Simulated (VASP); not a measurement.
# BaTe in VASP: notebook, part 2 of 2

VASP 6.6.1. The steps go on from the part before.

## Step 3: Single point, r2SCAN

File POSCAR:

```
BaTe
1.0
    0.0000000000      3.5322558747      3.5322558747
    3.5322558747      0.0000000000      3.5322558747
    3.5322558747      3.5322558747      0.0000000000
Ba Te
1 1
Direct
    0.0000000000      0.0000000000      0.0000000000
    0.5000000000      0.5000000000      0.5000000000
```

File INCAR.step1:

```
ALGO = Normal ; EDIFF = 1E-4
ENCUT = 520 ; GGA = PE
ISMEAR = 0 ; LASPH = True
LCHARG = False ; LREAL = False
LWAVE = True ; NBANDS = 15
NELM = 60 ; PREC = Accurate
SIGMA = 0.01
```

File INCAR.step2:

```
ALGO = Normal ; EDIFF = 1E-6
ENCUT = 520 ; ISIF = 2
ISMEAR = 0 ; ISTART = 1
LASPH = True ; LCHARG = False
LMIXTAU = True ; LREAL = False
LWAVE = False ; METAGGA = R2SCAN
NBANDS = 15 ; NELM = 60
PREC = Accurate ; SIGMA = 0.01
```

File KPOINTS:

```
k-points
0
Gamma
  8 8 8
```

Potentials or basis: VASP PAW PBE potentials, release 64 (Ba_sv, Te).

Launch:

```bash
cat potpaw_PBE.64/Ba_sv/POTCAR potpaw_PBE.64/Te/POTCAR > POTCAR
cp INCAR.step1 INCAR
mpirun -np 1 vasp_std > vasp.out
cp INCAR.step2 INCAR
mpirun -np 1 vasp_std > vasp.out
```

OUTCAR:

```text
EDIFF = 1E-6
   ENCUT = 520
   ISIF = 2
   ISMEAR = 0
   ISTART = 1
   LASPH = True
   LREAL = False
   METAGGA = R2SCAN
   NELM = 60
   PREC = Accurate

 ion  position               nearest neighbor table
   1  0.000  0.000  0.000-   2 3.53   2 3.53   2 3.53   2 3.53   2 3.53   2 3.53
   2  0.500  0.500  0.500-   1 3.53   1 3.53   1 3.53   1 3.53   1 3.53   1 3.53

  LATTYP: Found a face centered cubic cell.
 ALAT       =     7.0645117494

  Lattice vectors:

 A1 = (   0.0000000000,   3.5322558747,   3.5322558747)
 A2 = (   3.5322558747,   0.0000000000,   3.5322558747)
 A3 = (   3.5322558747,   3.5322558747,   0.0000000000)

Analysis of symmetry for initial positions (statically):
=====================================================================
 Subroutine PRICEL returns:
 Original cell was already a primitive cell.

 Routine SETGRP: Setting up the symmetry group for a
 face centered cubic supercell.

 Subroutine GETGRP returns: Found 48 space group operations
 (whereof 48 operations were pure point group operations)
 out of a pool of 48 trial point group operations.

The static configuration has the point symmetry O_h .

Analysis of symmetry for dynamics (positions and initial velocities):
=====================================================================
 Subroutine PRICEL returns:
 Original cell was already a primitive cell.

 Routine SETGRP: Setting up the symmetry group for a
 face centered cubic supercell.

 Subroutine GETGRP returns: Found 48 space group operations
 (whereof 48 operations were pure point group operations)
 out of a pool of 48 trial point group operations.

The dynamic configuration has the point symmetry O_h .

 Subroutine INISYM returns: Found 48 space group operations
 (whereof 48 operations are pure point group operations),
 and found     1 'primitive' translations

----------------------------------------------------------------------------------------

                                     Primitive cell

  volume of cell :      88.1427

  direct lattice vectors                    reciprocal lattice vectors
     0.000000000  3.532255875  3.532255875    -0.141552599  0.141552599  0.141552599
     3.532255875  0.000000000  3.532255875     0.141552599 -0.141552599  0.141552599
     3.532255875  3.532255875  0.000000000     0.141552599  0.141552599 -0.141552599

  length of vectors
     4.995364164  4.995364164  4.995364164     0.245176294  0.245176294  0.245176294

  position of ions in fractional coordinates (direct lattice)
     0.000000000  0.000000000  0.000000000
     0.500000000  0.500000000  0.500000000

  ion indices of the primitive-cell ions
   primitive index   ion index
                 1           1
                 2           2

----------------------------------------------------------------------------------------

 KPOINTS: k-points

Automatic generation of k-mesh.
 Grid dimensions read from file:
 generate k-points for:    8    8    8

 Generating k-lattice:

  Cartesian coordinates                     Fractional coordinates (reciprocal lattice)
    -0.017694075  0.017694075  0.017694075     0.125000000  0.000000000  0.000000000
     0.017694075 -0.017694075  0.017694075     0.000000000  0.125000000  0.000000000
     0.017694075  0.017694075 -0.017694075     0.000000000  0.000000000  0.125000000

  Length of vectors
     0.030647037  0.030647037  0.030647037

  Shift w.r.t. Gamma in fractional coordinates (k-lattice)
     0.000000000  0.000000000  0.000000000

 Subroutine IBZKPT returns following result:
 ===========================================

 Found     29 irreducible k-points:

 Following reciprocal coordinates:
            Coordinates               Weight
  0.000000  0.000000  0.000000      1.000000
  0.125000  0.000000  0.000000      8.000000
  0.250000  0.000000  0.000000      8.000000
  0.375000  0.000000  0.000000      8.000000
  0.500000  0.000000  0.000000      4.000000
  0.125000  0.125000  0.000000      6.000000
[... 16 lines left out ...]
  0.500000  0.250000  0.125000     48.000000
 -0.375000  0.250000  0.125000     24.000000
 [... further k-points ...]
   k-points           NKPTS =     29   k-points in BZ     NKDIM =     29   number of bands    NBANDS=     15
   number of dos      NEDOS =    301   number of ions     NIONS =      2
   total plane-waves  NPLWV =  64000
   dimension x,y,z NGX =    40 NGY =   40 NGZ =   40
   dimension x,y,z NGXF=    80 NGYF=   80 NGZF=   80
   ions per type =               1   1
   NGX,Y,Z   is equivalent  to a cutoff of  13.31, 13.31, 13.31 a.u.
   NGXF,Y,Z  is equivalent  to a cutoff of  26.62, 26.62, 26.62 a.u.
 SYSTEM =  unknown system
   PREC   = accura    normal or accurate (medium, high low for compatibility)
   ISTART =      1    job   : 0-new  1-cont  2-samecut
   ICHARG =      0    charge: 1-file 2-atom 10-const
   ISPIN  =      1    spin polarized calculation?
   LNONCOLLINEAR =      F non collinear calculations
   LSORBIT =      F    spin-orbit coupling
   LASPH  =      T    aspherical Exc in radial PAW
   ENCUT  =  520.0 eV  38.22 Ry    6.18 a.u.   9.29  9.29  9.29*2*pi/ulx,y,z
   NELM   =     60;   NELMIN=  2; NELMDL=  0     # of ELM steps
   EDIFF  = 0.1E-05   stopping-criterion for ELM
   LREAL  =      F    real-space projection
   EDIFFG = 0.1E-04   stopping-criterion for IOM
   NSW    =      0    number of steps for IOM
   IBRION =     -1    ionic relax: 0-MD 1-quasi-New 2-CG
   NFREE  =      0    steps in history (QN), initial steepest desc. (CG)
   ISIF   =      2    stress and relaxation
   ISYM   =      2    0-nonsym 1-usesym 2-fastsym
   POTIM  = 0.5000    time-step for ionic-motion
   TEBEG  =    0.0;   TEEND  =   0.0 temperature during run
   PSTRESS=    0.0 pullay stress
   NELECT =      16.0000    total number of electrons
   NUPDOWN=      -1.0000    fix difference up-down
   EMIN   =  10.00;   EMAX   =-10.00  energy-range for DOS
   EFERMI =   0.00;   METHOD = LEGACY
   ISMEAR =     0;   SIGMA  =   0.01  broadening in eV -4-tet -1-fermi 0-gaus
   EFERMI_NEDOS =   21; number of points for ismear=-14 and -15
   IALGO  =     38    algorithm
   IMIX   =      4    mixing-type and parameters
     AMIX     =   0.40;   BMIX     =  1.00
     AMIX_MAG =   1.60;   BMIX_MAG =  1.00
  volume/ion in A,a.u.               =      44.07       297.41
  Fermi-wavevector in a.u.,A,eV,Ry     =   0.926942  1.751667 11.690424  0.859222
  Thomas-Fermi vector in A             =   2.052959
   LORBIT       =      0    0 simple, 1 ext, 2 COOP (PROOUT), +10 PAW based schemes
   METAGGA = R2SCAN    functional components
   LHFCALC =     F    Hartree Fock is set to
   AEXX    =    0.0000 exact exchange contribution
   IVDW    =     0    specifies the selected vdW correction
   LEPSILON=     F    determine dielectric tensor
   LRPA    =     F    only Hartree local field effects (RPA)
 non-spin polarized calculation
 Gauss-broadening in eV      SIGMA  =   0.01
  energy-cutoff  :      520.00
  volume of cell :       88.14
 maximum number of plane-waves:      2421
 NGX is ok and might be reduce to    40
   NGX = 19   NGY = 19   NGZ = 19

 number of electron      16.0000000 magnetization

 Free energy of the ion-electron system (eV)
  ---------------------------------------------------
  ext. energy  EPLUGINS =         0.00000000
  ---------------------------------------------------
  free energy    TOTEN  =       -56.02864654 eV

  energy without entropy =      -56.02864654  energy(sigma->0) =      -56.02864654

 E-fermi :   1.9859     XC(G=0):  -8.5146

 val. band max:        1.8936496534   @ k =   0.0000   0.0000   0.0000
 cond. band min:       3.8251174152   @ k =   0.5000   0.5000   0.0000
 fundamental gap:      1.9314677619
 Fermi energy:         1.9858598206

 k-point     1 :       0.0000    0.0000    0.0000
  band No.  band energies     occupation
      1     -25.9907      2.00000
      2     -10.7123      2.00000
      3     -10.7123      2.00000
      4     -10.7122      2.00000
      5      -7.8599      2.00000
      6       1.8936      2.00000
      7       1.8936      2.00000
      8       1.8936      2.00000
      9       5.2515      0.00000
     10       5.2515      0.00000
     11       5.2515      0.00000
     12       5.3628      0.00000
     13       5.9106      0.00000
     14       5.9106      0.00000
[... 401 lines left out ...]
      2     -11.0090      2.00000
      3     -10.7833      2.00000
      4     -10.7464      2.00000
      5      -7.3114      2.00000
      6       0.1456      2.00000
      7       0.8977      2.00000
      8       0.9348      2.00000
      9       6.0139      0.00000
     10       6.2912      0.00000
     11       7.5538      0.00000
     12       7.8419      0.00000
     13       8.3395      0.00000
     14       9.1527      0.00000
     15      10.4704      0.00000

 [... further k-points ...]
[... 5 lines left out ...]
  --------------------------------------------------------------------------------------
  -------------------------------------------------------------------------------------
  Total        0.1656417      0.1656417      0.1656417      0.0000000      0.0000000      0.0000000
  in kB        3.0108828      3.0108828      3.0108828      0.0000000      0.0000000      0.0000000
  external PRESSURE =       3.0108828 kB  Pullay stress =       0.0000000 kB

 VOLUME and BASIS-vectors are now :
 -----------------------------------------------------------------------------
  energy-cutoff  :      520.00
  volume of cell :       88.14
      direct lattice vectors                 reciprocal lattice vectors
     0.000000000  3.532255875  3.532255875    -0.141552599  0.141552599  0.141552599
     3.532255875  0.000000000  3.532255875     0.141552599 -0.141552599  0.141552599
     3.532255875  3.532255875  0.000000000     0.141552599  0.141552599 -0.141552599

 POSITION                                       TOTAL-FORCE (eV/Angst)
 -----------------------------------------------------------------------------------
      0.00000      0.00000      0.00000         0.000000      0.000000      0.000000
      3.53226      3.53226      3.53226        -0.000000     -0.000000     -0.000000
 -----------------------------------------------------------------------------------
    total drift:                                0.000000     -0.000000     -0.000000

  FREE ENERGIE OF THE ION-ELECTRON SYSTEM (eV)
  ---------------------------------------------------
  free  energy   TOTEN  =       -56.0286465363 eV

  energy  without entropy=      -56.0286465363  energy(sigma->0) =      -56.02864654
```

Run time: 2.6 min. Hardware: 1 thread of AMD EPYC 7R13 (Zen 3), shared host; peak memory 0.24 GiB.

Results:

| Item | Value |
| --- | --- |
| Free energy | -56.0286 eV |
| Pressure | 0.3 GPa |
| Band gap on the k mesh | 1.93 eV, indirect (least direct gap 2.32 eV) |

Levels at points of the mesh, in eV from the valence-band top:
```tsv
k point	band 6	band 7	band 8	band 9	band 10	band 11
(0.00, 0.00, 0.00)	0.00	0.00	0.00	3.36	3.36	3.36
(0.50, 0.00, 0.00)	-2.15	-1.07	-1.07	4.60	5.19	5.35
(0.50, 0.50, 0.00)	-1.14	-0.39	-0.39	1.93	4.90	5.23
```

Caveat: the PAW data sets were made with another functional, which shifts forces and pressure a little; spin-orbit coupling is left out, which moves the levels of the heavy elements.
